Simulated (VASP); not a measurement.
# ZrPbO3 (Pmmm) in VASP: further runs

The runs below take ZrPbO3 through single point, with r2SCAN.

Everything below comes from runs of VASP 6.6.1. Logs are shortened: lines on timing, memory, paths and dates and some standing lists are left out, and cuts for length are marked.

## 1. The cell of the first run

Symmetry: Pmmm, No. 47, orthorhombic system. The conventional cell has a = 4.035 Å, b = 4.160 Å, c = 4.284 Å, α = 90.00°, β = 90.00°, γ = 90.00°. Zr (site symmetry mmm) has 6 O at 2.02 to 2.14 Å within 2.7 Å. Within 3.8 Å of Pb (site symmetry mmm) lie 12 O at 2.90 to 2.99 Å and 8 Zr at 3.60 Å. O (site symmetry mmm) has 2 Zr at 2.02 Å within 2.7 Å. O (site symmetry mmm) has 2 Zr at 2.08 Å and 8 O at 2.90 to 2.99 Å and 4 Pb at 2.94 Å within 3.0 Å. Within 3.0 Å of O (site symmetry mmm) lie 2 Zr at 2.14 Å and 4 Pb at 2.90 Å and 8 O at 2.94 to 2.99 Å.

## 2. Single point, r2SCAN (strain -0.0300 x Voigt [1, -1, 0, 0, 0, 0])

POSCAR

```
ZrPbO3
1.0
    4.0347639214      0.0000000000      0.0000000000
    0.0000000000      4.2843369474      0.0000000000
    0.0000000000      0.0000000000      4.1595504344
Zr Pb O
1 1 3
Direct
    0.0000000000      0.0000000000      0.0000000000
    0.5000000000      0.5000000000      0.5000000000
    0.5000000000      0.0000000000      0.0000000000
    0.0000000000      0.0000000000      0.5000000000
    0.0000000000      0.5000000000      0.0000000000
```

INCAR.step1

```
ALGO = Normal ; EDIFF = 1E-4
ENCUT = 520 ; GGA = PE
ISMEAR = 0 ; LASPH = T
LCHARG = F ; LREAL = F
LWAVE = T ; NBANDS = 30
NELM = 100 ; PREC = Accurate
SIGMA = 0.05
```

INCAR.step2

```
ALGO = Normal ; EDIFF = 1E-6
ENCUT = 520 ; ISIF = 2
ISMEAR = 0 ; ISTART = 1
LASPH = T ; LCHARG = F
LMIXTAU = T ; LREAL = F
LWAVE = F ; METAGGA = R2SCAN
NBANDS = 30 ; NELM = 100
PREC = Accurate ; SIGMA = 0.05
```

KPOINTS

```
k-points
0
Gamma
  6 6 6
```

Potentials or basis: VASP PAW PBE potentials, release 64 (Zr_sv, Pb_d, O).

Command:

```bash
> cat potpaw_PBE.64/Zr_sv/POTCAR potpaw_PBE.64/Pb_d/POTCAR potpaw_PBE.64/O/POTCAR > POTCAR
> cp INCAR.step1 INCAR
> mpirun -np 1 vasp_std > vasp.out
> cp INCAR.step2 INCAR
> mpirun -np 1 vasp_std > vasp.out
```

OUTCAR:

```text
EDIFF = 1E-6
   ENCUT = 520
   ISIF = 2
   ISMEAR = 0
   ISTART = 1
   LASPH = T
   LREAL = F
   METAGGA = R2SCAN
   NELM = 100
   PREC = Accurate

 ion  position               nearest neighbor table
   1  0.000  0.000  0.000-   3 2.02   3 2.02   4 2.08   4 2.08   5 2.14   5 2.14   2 3.60   2 3.60
                             2 3.60   2 3.60   2 3.60   2 3.60   2 3.60   2 3.60
   2  0.500  0.500  0.500-   5 2.90   5 2.90   5 2.90   5 2.90   4 2.94   4 2.94   4 2.94   4 2.94
                             3 2.99   3 2.99   3 2.99   3 2.99   1 3.60   1 3.60   1 3.60   1 3.60
   3  0.500  0.000  0.000-   1 2.02   1 2.02   2 2.99   2 2.99   2 2.99   2 2.99
   4  0.000  0.000  0.500-   1 2.08   1 2.08   2 2.94   2 2.94   2 2.94   2 2.94
   5  0.000  0.500  0.000-   1 2.14   1 2.14   2 2.90   2 2.90   2 2.90   2 2.90

  LATTYP: Found a simple orthorhombic cell.
 ALAT       =     4.0347639214
 B/A-ratio  =     1.0309278350
 C/A-ratio  =     1.0618556701

  Lattice vectors:

 A1 = (  -4.0347639214,   0.0000000000,   0.0000000000)
 A2 = (   0.0000000000,   0.0000000000,   4.1595504344)
 A3 = (   0.0000000000,   4.2843369474,   0.0000000000)

Analysis of symmetry for initial positions (statically):
=====================================================================
 Subroutine PRICEL returns:
 Original cell was already a primitive cell.

 Routine SETGRP: Setting up the symmetry group for a
 simple orthorhombic supercell.

 Subroutine GETGRP returns: Found  8 space group operations
 (whereof  8 operations were pure point group operations)
 out of a pool of  8 trial point group operations.

The static configuration has the point symmetry D_2h.

Analysis of symmetry for dynamics (positions and initial velocities):
=====================================================================
 Subroutine PRICEL returns:
 Original cell was already a primitive cell.

 Routine SETGRP: Setting up the symmetry group for a
 simple orthorhombic supercell.

 Subroutine GETGRP returns: Found  8 space group operations
 (whereof  8 operations were pure point group operations)
 out of a pool of  8 trial point group operations.

The dynamic configuration has the point symmetry D_2h.

 Subroutine INISYM returns: Found  8 space group operations
 (whereof  8 operations are pure point group operations),
 and found     1 'primitive' translations

----------------------------------------------------------------------------------------

[... 99 lines left out ...]
   LREAL  =      F    real-space projection
   EDIFFG = 0.1E-04   stopping-criterion for IOM
   NSW    =      0    number of steps for IOM
   IBRION =     -1    ionic relax: 0-MD 1-quasi-New 2-CG
   NFREE  =      0    steps in history (QN), initial steepest desc. (CG)
   ISIF   =      2    stress and relaxation
   ISYM   =      2    0-nonsym 1-usesym 2-fastsym
   POTIM  = 0.5000    time-step for ionic-motion
   TEBEG  =    0.0;   TEEND  =   0.0 temperature during run
   PSTRESS=    0.0 pullay stress
   NELECT =      44.0000    total number of electrons
   NUPDOWN=      -1.0000    fix difference up-down
   EMIN   =  10.00;   EMAX   =-10.00  energy-range for DOS
   EFERMI =   0.00;   METHOD = LEGACY
   ISMEAR =     0;   SIGMA  =   0.05  broadening in eV -4-tet -1-fermi 0-gaus
   EFERMI_NEDOS =   21; number of points for ismear=-14 and -15
   IALGO  =     38    algorithm
   IMIX   =      4    mixing-type and parameters
     AMIX     =   0.40;   BMIX     =  1.00
     AMIX_MAG =   1.60;   BMIX_MAG =  1.00
  volume/ion in A,a.u.               =      14.38        97.05
  Fermi-wavevector in a.u.,A,eV,Ry     =   1.389877  2.626487 26.283161  1.931758
  Thomas-Fermi vector in A             =   2.513866
   LORBIT       =      0    0 simple, 1 ext, 2 COOP (PROOUT), +10 PAW based schemes
   METAGGA = R2SCAN    functional components
   LHFCALC =     F    Hartree Fock is set to
   AEXX    =    0.0000 exact exchange contribution
   IVDW    =     0    specifies the selected vdW correction
   LEPSILON=     F    determine dielectric tensor
   LRPA    =     F    only Hartree local field effects (RPA)
 non-spin polarized calculation
 Gauss-broadening in eV      SIGMA  =   0.05
  energy-cutoff  :      520.00
  volume of cell :       71.90
 maximum number of plane-waves:      1964
   NGX = 15   NGY = 15   NGZ = 15

 number of electron      43.9999990 magnetization

 Free energy of the ion-electron system (eV)
  ---------------------------------------------------
  ext. energy  EPLUGINS =         0.00000000
  ---------------------------------------------------
  free energy    TOTEN  =      -110.26520072 eV

  energy without entropy =     -110.26520072  energy(sigma->0) =     -110.26520072

 E-fermi :   5.5918     XC(G=0): -11.5840

 val. band max:        5.2257291349   @ k =   0.5000   0.0000   0.0000
 cond. band min:       7.7927899429   @ k =   0.5000   0.0000   0.0000
 fundamental gap:      2.5670608080
 Fermi energy:         5.5917820236

 k-point     1 :       0.0000    0.0000    0.0000
  band No.  band energies     occupation
      1     -43.2827      2.00000
      2     -20.8041      2.00000
      3     -20.7393      2.00000
      4     -20.7061      2.00000
      5     -12.6409      2.00000
      6     -12.2460      2.00000
[... 781 lines left out ...]
     29      14.1762      0.00000
     30      16.7235      0.00000

 [... further k-points ...]

------------------------ aborting loop because EDIFF is reached ----------------------------------------

  FORCE on cell =-STRESS in cart. coord.  units (eV):
  Direction    XX          YY          ZZ          XY          YZ          ZX
  --------------------------------------------------------------------------------------
  -------------------------------------------------------------------------------------
  Total        3.9068275     -2.5220680      0.1689905      0.0000000      0.0000000      0.0000000
  in kB       87.0535883    -56.1977886      3.7655175      0.0000000      0.0000000      0.0000000
  external PRESSURE =      11.5404391 kB  Pullay stress =       0.0000000 kB

 VOLUME and BASIS-vectors are now :
 -----------------------------------------------------------------------------
  energy-cutoff  :      520.00
  volume of cell :       71.90
      direct lattice vectors                 reciprocal lattice vectors
     4.034763921  0.000000000  0.000000000     0.247845975  0.000000000  0.000000000
     0.000000000  4.284336947  0.000000000     0.000000000  0.233408346  0.000000000
     0.000000000  0.000000000  4.159550434     0.000000000  0.000000000  0.240410596

 POSITION                                       TOTAL-FORCE (eV/Angst)
 -----------------------------------------------------------------------------------
      0.00000      0.00000      0.00000         0.000000      0.000000      0.000000
      2.01738      2.14217      2.07978         0.000000      0.000000      0.000000
      2.01738      0.00000      0.00000         0.000000      0.000000      0.000000
      0.00000      0.00000      2.07978         0.000000      0.000000      0.000000
      0.00000      2.14217      0.00000         0.000000      0.000000      0.000000
 -----------------------------------------------------------------------------------
    total drift:                                0.000000     -0.000000      0.000000

  FREE ENERGIE OF THE ION-ELECTRON SYSTEM (eV)
  ---------------------------------------------------
  free  energy   TOTEN  =      -110.2652007164 eV

  energy  without entropy=     -110.2652007164  energy(sigma->0) =     -110.26520072
```

OUTCAR.step1:

```text
EDIFF = 1E-4
   ENCUT = 520
   GGA = PE
   ISMEAR = 0
[... 1028 lines left out ...]
      2.01738      2.14217      2.07978         0.000000      0.000000      0.000000
      2.01738      0.00000      0.00000         0.000000      0.000000      0.000000
      0.00000      0.00000      2.07978         0.000000      0.000000      0.000000
      0.00000      2.14217      0.00000         0.000000      0.000000      0.000000
 -----------------------------------------------------------------------------------
    total drift:                                0.000000     -0.000000      0.000000

  FREE ENERGIE OF THE ION-ELECTRON SYSTEM (eV)
  ---------------------------------------------------
  free  energy   TOTEN  =       -39.0857661415 eV

  energy  without entropy=      -39.0857661415  energy(sigma->0) =      -39.08576614
```

OSZICAR.step1:

```text
N       E                     dE             d eps       ncg     rms          rms(c)
DAV:   1     0.530633154890E+03    0.53063E+03   -0.23041E+04  3856   0.168E+03
DAV:   2     0.153801965859E+02   -0.51525E+03   -0.48141E+03  4196   0.474E+02
DAV:   3    -0.443142786243E+02   -0.59694E+02   -0.58139E+02  4784   0.166E+02
DAV:   4    -0.475469970159E+02   -0.32327E+01   -0.32248E+01  6156   0.349E+01
DAV:   5    -0.476470639313E+02   -0.10007E+00   -0.10002E+00  5284   0.503E+00    0.302E+01
DAV:   6    -0.393284746556E+02    0.83186E+01   -0.40077E+01  5158   0.410E+01    0.113E+01
DAV:   7    -0.391509529789E+02    0.17752E+00   -0.30872E+00  4980   0.107E+01    0.941E+00
DAV:   8    -0.391068560486E+02    0.44097E-01   -0.59348E-01  5382   0.748E+00    0.358E+00
DAV:   9    -0.390849895742E+02    0.21866E-01   -0.10161E-01  5260   0.229E+00    0.609E-01
DAV:  10    -0.390854440998E+02   -0.45453E-03   -0.96488E-03  5282   0.935E-01    0.517E-01
DAV:  11    -0.390857923100E+02   -0.34821E-03   -0.16890E-03  5332   0.370E-01    0.118E-01
DAV:  12    -0.390857661415E+02    0.26169E-04   -0.16526E-04  3560   0.155E-01
   1 F= -.39085766E+02 E0= -.39085766E+02  d E =-.169855E-16
```

Wall time 9.5 min (1 thread of Intel Xeon 8259CL, shared host); peak memory 0.28 GiB.

What came out:

| Property | Result |
| --- | --- |
| Free energy | -110.2652 eV |
| Pressure | 1.2 GPa |
| Band gap on the k mesh | 2.57 eV |

Stress tensor (GPa, compression positive):
```
 8.71  0.00  0.00
 0.00 -5.62  0.00
 0.00  0.00  0.38
```

Caveat: the cell differs from its parent crystal (strain -0.0300 x Voigt [1, -1, 0, 0, 0, 0]); the PAW data sets were made with another functional, which shifts forces and pressure a little; spin-orbit coupling is left out, which moves the levels of the heavy elements.

(Continued in part 2 of 2.)
